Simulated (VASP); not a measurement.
# CaHBr (P1) in VASP: single point with PBEsol

Aim: the single point of CaHBr with PBEsol.

Program: VASP 6.6.1. These are calculated values, not measurements. Logs are shortened: lines on timing, memory, paths and dates and some standing lists are left out, and cuts for length are marked.

### 1 The cell of the first run

The typed cell holds 6 atoms: a = 4.000 Å, b = 3.784 Å, c = 7.869 Å, α = 88.63°, β = 98.56°, γ = 90.33°.

### 2 Single point, PBEsol (atoms moved at random and the cell strained at random)

File INCAR:

```
SYSTEM = CaHBr
PREC = Accurate
ENCUT = 500
EDIFF = 1E-6
ISMEAR = 0
SIGMA = 0.05
LREAL = .False.
LASPH = .True.
NELM = 120
ALGO = Normal
ISIF = 2
LWAVE = .False.
LCHARG = .False.
GGA = PS
NBANDS = 27
GGA_COMPAT = .False.
```

File KPOINTS:

```
Automatic mesh
0
Gamma
  6 6 4
  0 0 0
```

File POSCAR:

```
CaHBr
1.0
    3.9895334844     -0.0096315289     -0.2892902646
   -0.0096315289      3.7839312098      0.0448664378
   -0.6049088081      0.0938161658      7.8455897134
Ca H Br
2 2 2
Direct
   -0.0071708307      0.5110093228      0.1630295849
    0.4906249359     -0.0224869043      0.8396329534
    0.0664749988      0.0179305645      0.0157695885
    0.4451811741      0.6123793776     -0.0110073874
    0.0632657726      0.4525042691      0.6821101314
    0.4416239493     -0.0713366298      0.3104651292
```

Potentials or basis: VASP PAW PBE potentials, release 64 (Ca_sv, H, Br).

Run with:

```sh
cat potpaw_PBE.64/Ca_sv/POTCAR potpaw_PBE.64/H/POTCAR potpaw_PBE.64/Br/POTCAR > POTCAR
mpirun -np 1 vasp_std > vasp.out
```

OUTCAR:

```text
SYSTEM = CaHBr
   PREC = Accurate
   ENCUT = 500
   EDIFF = 1E-6
   ISMEAR = 0
   LREAL = .False.
   LASPH = .True.
   NELM = 120
   ISIF = 2
   GGA = PS

 ion  position               nearest neighbor table
   1  0.993  0.511  0.163-   6 2.55   6 2.95
   2  0.491  0.978  0.840-   4 1.82   5 2.64   5 2.80
   3  0.066  0.018  0.016-
   4  0.445  0.612  0.989-   2 1.82
   5  0.063  0.453  0.682-   2 2.64   2 2.80
   6  0.442  0.929  0.310-   1 2.55   1 2.95

  LATTYP: Found a triclinic cell.
 ALAT       =     7.8694341658
 B/A-ratio  =     0.5082982838
 C/A-ratio  =     0.4808744022
 COS(alpha) =     0.0058036783
 COS(beta)  =     0.0239366575
 COS(gamma) =     0.1487984042

  Lattice vectors:

 A1 = (   0.6049088081,  -0.0938161658,  -7.8455897134)
 A2 = (   3.9895334844,  -0.0096315289,  -0.2892902646)
 A3 = (   0.0096315289,  -3.7839312098,  -0.0448664378)

Analysis of symmetry for initial positions (statically):
=====================================================================
 Subroutine PRICEL returns:
 Original cell was already a primitive cell.

 Routine SETGRP: Setting up the symmetry group for a
 triclinic supercell.

 Subroutine GETGRP returns: Found  1 space group operations
 (whereof  1 operations were pure point group operations)
 out of a pool of  2 trial point group operations.

The static configuration has the point symmetry C_1 .

Analysis of symmetry for dynamics (positions and initial velocities):
=====================================================================
 Subroutine PRICEL returns:
 Original cell was already a primitive cell.

 Routine SETGRP: Setting up the symmetry group for a
 triclinic supercell.

 Subroutine GETGRP returns: Found  1 space group operations
 (whereof  1 operations were pure point group operations)
 out of a pool of  2 trial point group operations.

The dynamic configuration has the point symmetry C_1 .

 Subroutine INISYM returns: Found  1 space group operations
 (whereof  1 operations are pure point group operations),
 and found     1 'primitive' translations

----------------------------------------------------------------------------------------

                                     Primitive cell

  volume of cell :     117.7588

  direct lattice vectors                    reciprocal lattice vectors
     3.989533484 -0.009631529 -0.289290265     0.252065766  0.000411221  0.019429798
    -0.009631529  3.783931210  0.044866438     0.000411221  0.264313564 -0.003128909
    -0.604908808  0.093816166  7.845589713     0.009292064 -0.001496362  0.128194472

  length of vectors
     4.000019881  3.784209450  7.869434166     0.252813837  0.264332403  0.128539505

  position of ions in fractional coordinates (direct lattice)
     0.992829169  0.511009323  0.163029585
     0.490624936  0.977513096  0.839632953
     0.066474999  0.017930564  0.015769588
     0.445181174  0.612379378  0.988992613
     0.063265773  0.452504269  0.682110131
     0.441623949  0.928663370  0.310465129

  ion indices of the primitive-cell ions
   primitive index   ion index
                 1           1
                 2           2
                 3           3
                 4           4
                 5           5
                 6           6

----------------------------------------------------------------------------------------

 KPOINTS: Automatic mesh

Automatic generation of k-mesh.
 Grid dimensions read from file:
 generate k-points for:    6    6    4

 Generating k-lattice:

  Cartesian coordinates                     Fractional coordinates (reciprocal lattice)
     0.042010961  0.000068537  0.003238300     0.166666667  0.000000000  0.000000000
     0.000068537  0.044052261 -0.000521485     0.000000000  0.166666667  0.000000000
     0.002323016 -0.000374091  0.032048618     0.000000000  0.000000000  0.250000000

  Length of vectors
     0.042135640  0.044055400  0.032134876

  Shift w.r.t. Gamma in fractional coordinates (k-lattice)
     0.000000000  0.000000000  0.000000000

 Subroutine IBZKPT returns following result:
 ===========================================

 Found     76 irreducible k-points:

 Following reciprocal coordinates:
            Coordinates               Weight
  0.000000  0.000000  0.000000      1.000000
  0.166667  0.000000  0.000000      2.000000
  0.333333  0.000000  0.000000      2.000000
  0.500000  0.000000  0.000000      1.000000
  0.000000  0.166667  0.000000      2.000000
  0.166667  0.166667  0.000000      2.000000
[... 16 lines left out ...]
  0.333333  0.000000  0.250000      2.000000
  0.500000  0.000000  0.250000      2.000000
 [... further k-points ...]
   k-points           NKPTS =     76   k-points in BZ     NKDIM =     76   number of bands    NBANDS=     27
   number of dos      NEDOS =    301   number of ions     NIONS =      6
   total plane-waves  NPLWV =  50400
   dimension x,y,z NGX =    30 NGY =   28 NGZ =   60
   dimension x,y,z NGXF=    60 NGYF=   56 NGZF=  120
   ions per type =               2   2   2
   NGX,Y,Z   is equivalent  to a cutoff of  12.47, 12.30, 12.68 a.u.
   NGXF,Y,Z  is equivalent  to a cutoff of  24.94, 24.60, 25.35 a.u.
 SYSTEM =  CaHBr
   PREC   = accura    normal or accurate (medium, high low for compatibility)
   ISTART =      0    job   : 0-new  1-cont  2-samecut
   ICHARG =      2    charge: 1-file 2-atom 10-const
   ISPIN  =      1    spin polarized calculation?
   LNONCOLLINEAR =      F non collinear calculations
   LSORBIT =      F    spin-orbit coupling
   LASPH  =      T    aspherical Exc in radial PAW
   ENCUT  =  500.0 eV  36.75 Ry    6.06 a.u.   7.29  6.90 14.35*2*pi/ulx,y,z
   NELM   =    120;   NELMIN=  2; NELMDL= -5     # of ELM steps
   EDIFF  = 0.1E-05   stopping-criterion for ELM
   LREAL  =      F    real-space projection
   EDIFFG = 0.1E-04   stopping-criterion for IOM
   NSW    =      0    number of steps for IOM
   IBRION =     -1    ionic relax: 0-MD 1-quasi-New 2-CG
   NFREE  =      0    steps in history (QN), initial steepest desc. (CG)
   ISIF   =      2    stress and relaxation
   ISYM   =      2    0-nonsym 1-usesym 2-fastsym
   POTIM  = 0.5000    time-step for ionic-motion
   TEBEG  =    0.0;   TEEND  =   0.0 temperature during run
   PSTRESS=    0.0 pullay stress
   NELECT =      36.0000    total number of electrons
   NUPDOWN=      -1.0000    fix difference up-down
   EMIN   =  10.00;   EMAX   =-10.00  energy-range for DOS
   EFERMI =   0.00;   METHOD = LEGACY
   ISMEAR =     0;   SIGMA  =   0.05  broadening in eV -4-tet -1-fermi 0-gaus
   EFERMI_NEDOS =   21; number of points for ismear=-14 and -15
   IALGO  =     38    algorithm
   IMIX   =      4    mixing-type and parameters
     AMIX     =   0.40;   BMIX     =  1.00
     AMIX_MAG =   1.60;   BMIX_MAG =  1.00
  volume/ion in A,a.u.               =      19.63       132.45
  Fermi-wavevector in a.u.,A,eV,Ry     =   1.102837  2.084059 16.548069  1.216249
  Thomas-Fermi vector in A             =   2.239286
   LORBIT       =      0    0 simple, 1 ext, 2 COOP (PROOUT), +10 PAW based schemes
   GGA     = PS    functional components
   LHFCALC =     F    Hartree Fock is set to
   AEXX    =    0.0000 exact exchange contribution
   IVDW    =     0    specifies the selected vdW correction
   LEPSILON=     F    determine dielectric tensor
   LRPA    =     F    only Hartree local field effects (RPA)
 non-spin polarized calculation
 Gauss-broadening in eV      SIGMA  =   0.05
  energy-cutoff  :      500.00
  volume of cell :      117.76
 maximum number of plane-waves:      3018
 NGX is ok and might be reduce to    30
   NGX = 15   NGY = 13   NGZ = 29

 number of electron      36.0000001 magnetization

 Free energy of the ion-electron system (eV)
  ---------------------------------------------------
  ext. energy  EPLUGINS =         0.00000000
  ---------------------------------------------------
  free energy    TOTEN  =       -21.12594765 eV

  energy without entropy =      -21.12594765  energy(sigma->0) =      -21.12594765

 E-fermi :   1.7573     XC(G=0):  -9.0140

 val. band max:        1.4743626940   @ k =   0.0000   0.0000   0.0000
 cond. band min:       4.8121229073   @ k =   0.5000   0.5000  -0.0000
 fundamental gap:      3.3377602133
 Fermi energy:         1.7572595535

 k-point     1 :       0.0000    0.0000    0.0000
  band No.  band energies     occupation
      1     -37.6983      2.00000
      2     -37.4642      2.00000
      3     -18.9270      2.00000
      4     -18.8285      2.00000
      5     -18.7677      2.00000
      6     -18.6518      2.00000
[... 19 lines left out ...]
     26       7.2661      0.00000
     27       7.6098      0.00000

 k-point     2 :       0.1667    0.0000    0.0000
  band No.  band energies     occupation
      1     -37.6970      2.00000
      2     -37.4632      2.00000
      3     -18.9317      2.00000
      4     -18.8442      2.00000
      5     -18.7712      2.00000
      6     -18.6498      2.00000
[... 19 lines left out ...]
     26       7.4400      0.00000
     27       7.5591      0.00000

 k-point     3 :       0.3333    0.0000    0.0000
  band No.  band energies     occupation
      1     -37.6944      2.00000
      2     -37.4612      2.00000
      3     -18.9604      2.00000
      4     -18.8624      2.00000
      5     -18.7701      2.00000
      6     -18.6621      2.00000
[... 19 lines left out ...]
     26       7.6711      0.00000
     27       8.0804      0.00000

 k-point     4 :       0.5000    0.0000    0.0000
  band No.  band energies     occupation
      1     -37.6932      2.00000
      2     -37.4602      2.00000
      3     -18.9818      2.00000
      4     -18.8669      2.00000
      5     -18.7684      2.00000
      6     -18.6738      2.00000
[... 19 lines left out ...]
     26       7.9395      0.00000
     27       8.0105      0.00000

 k-point     5 :       0.0000    0.1667    0.0000
  band No.  band energies     occupation
      1     -37.6957      2.00000
      2     -37.4619      2.00000
      3     -18.9236      2.00000
      4     -18.8503      2.00000
      5     -18.7864      2.00000
      6     -18.6537      2.00000
[... 19 lines left out ...]
     26       7.3992      0.00000
     27       7.7939      0.00000

 k-point     6 :       0.1667    0.1667    0.0000
  band No.  band energies     occupation
      1     -37.6945      2.00000
      2     -37.4609      2.00000
      3     -18.9301      2.00000
      4     -18.8519      2.00000
      5     -18.7984      2.00000
      6     -18.6546      2.00000
[... 444 lines left out ...]
      1     -37.6983      2.00000
      2     -37.4642      2.00000
      3     -18.9261      2.00000
      4     -18.8284      2.00000
      5     -18.7678      2.00000
      6     -18.6529      2.00000
[... 19 lines left out ...]
     26       7.2922      0.00000
     27       7.6163      0.00000

 k-point    22 :       0.1667    0.0000    0.2500
  band No.  band energies     occupation
      1     -37.6970      2.00000
      2     -37.4632      2.00000
      3     -18.9307      2.00000
      4     -18.8441      2.00000
      5     -18.7713      2.00000
      6     -18.6510      2.00000
[... 19 lines left out ...]
     26       7.3584      0.00000
     27       7.5375      0.00000

 k-point    23 :       0.3333    0.0000    0.2500
  band No.  band energies     occupation
      1     -37.6944      2.00000
      2     -37.4612      2.00000
      3     -18.9604      2.00000
      4     -18.8624      2.00000
      5     -18.7702      2.00000
      6     -18.6620      2.00000
[... 19 lines left out ...]
     26       7.6065      0.00000
     27       7.9156      0.00000

 k-point    24 :       0.5000    0.0000    0.2500
  band No.  band energies     occupation
      1     -37.6932      2.00000
      2     -37.4602      2.00000
      3     -18.9823      2.00000
      4     -18.8675      2.00000
      5     -18.7683      2.00000
      6     -18.6731      2.00000
[... 19 lines left out ...]
     26       7.8394      0.00000
     27       7.9659      0.00000

 [... further k-points ...]
[... 5 lines left out ...]
  --------------------------------------------------------------------------------------
  -------------------------------------------------------------------------------------
  Total        0.2745403      4.7507504      4.2395360      1.0378892     -1.2628087      4.7825564
  in kB        3.7352811     64.6367366     57.6813657     14.1210885    -17.1812500     65.0694748
  external PRESSURE =      42.0177945 kB  Pullay stress =       0.0000000 kB

 VOLUME and BASIS-vectors are now :
 -----------------------------------------------------------------------------
  energy-cutoff  :      500.00
  volume of cell :      117.76
      direct lattice vectors                 reciprocal lattice vectors
     3.989533484 -0.009631529 -0.289290265     0.252065766  0.000411221  0.019429798
    -0.009631529  3.783931210  0.044866438     0.000411221  0.264313564 -0.003128909
    -0.604908808  0.093816166  7.845589713     0.009292064 -0.001496362  0.128194472

 POSITION                                       TOTAL-FORCE (eV/Angst)
 -----------------------------------------------------------------------------------
      3.85739      1.93936      1.01477        -0.741690     -0.846586     -0.698088
      1.44005      3.77289      6.48934         0.857833      1.321561     -0.709413
      0.25549      0.06869      0.10530        -0.903464     -0.075858     -0.502852
      1.17192      2.40570      7.65792         0.416718     -2.095582      1.385753
     -0.16457      1.77563      5.35356        -1.240030      0.524217     -0.835761
      1.56513      3.53887      2.34969         1.610634      1.172248      1.360361
 -----------------------------------------------------------------------------------
    total drift:                                0.000010      0.000340      0.000283

  FREE ENERGIE OF THE ION-ELECTRON SYSTEM (eV)
  ---------------------------------------------------
  free  energy   TOTEN  =       -21.1259476457 eV

  energy  without entropy=      -21.1259476457  energy(sigma->0) =      -21.12594765
```

Wall time 2.3 min (1 thread of Intel Xeon Platinum 8488C (Sapphire Rapids), shared host); peak memory 0.35 GiB.

Results:

```yaml
Free_energy: -21.1259 eV
Pressure: 4.2 GPa
Largest_force: 2.547 eV/Å
Band_gap_on_the_k_mesh: 3.34 eV (least direct gap 3.64 eV)
```

Forces on the atoms (eV/Å):
```
Ca  -0.742 -0.847 -0.698
Ca   0.858  1.322 -0.709
H   -0.903 -0.076 -0.503
H    0.417 -2.096  1.386
Br  -1.240  0.524 -0.836
Br   1.611  1.172  1.360
```

Stress tensor (GPa, compression positive):
```
 0.37  1.41  6.51
 1.41  6.46 -1.72
 6.51 -1.72  5.77
```

Caveat: the cell differs from its parent crystal (atoms moved at random and the cell strained at random); the cell stands under pressure; the PAW data sets were made with another functional, which shifts forces and pressure a little. A k mesh can miss the band edges.
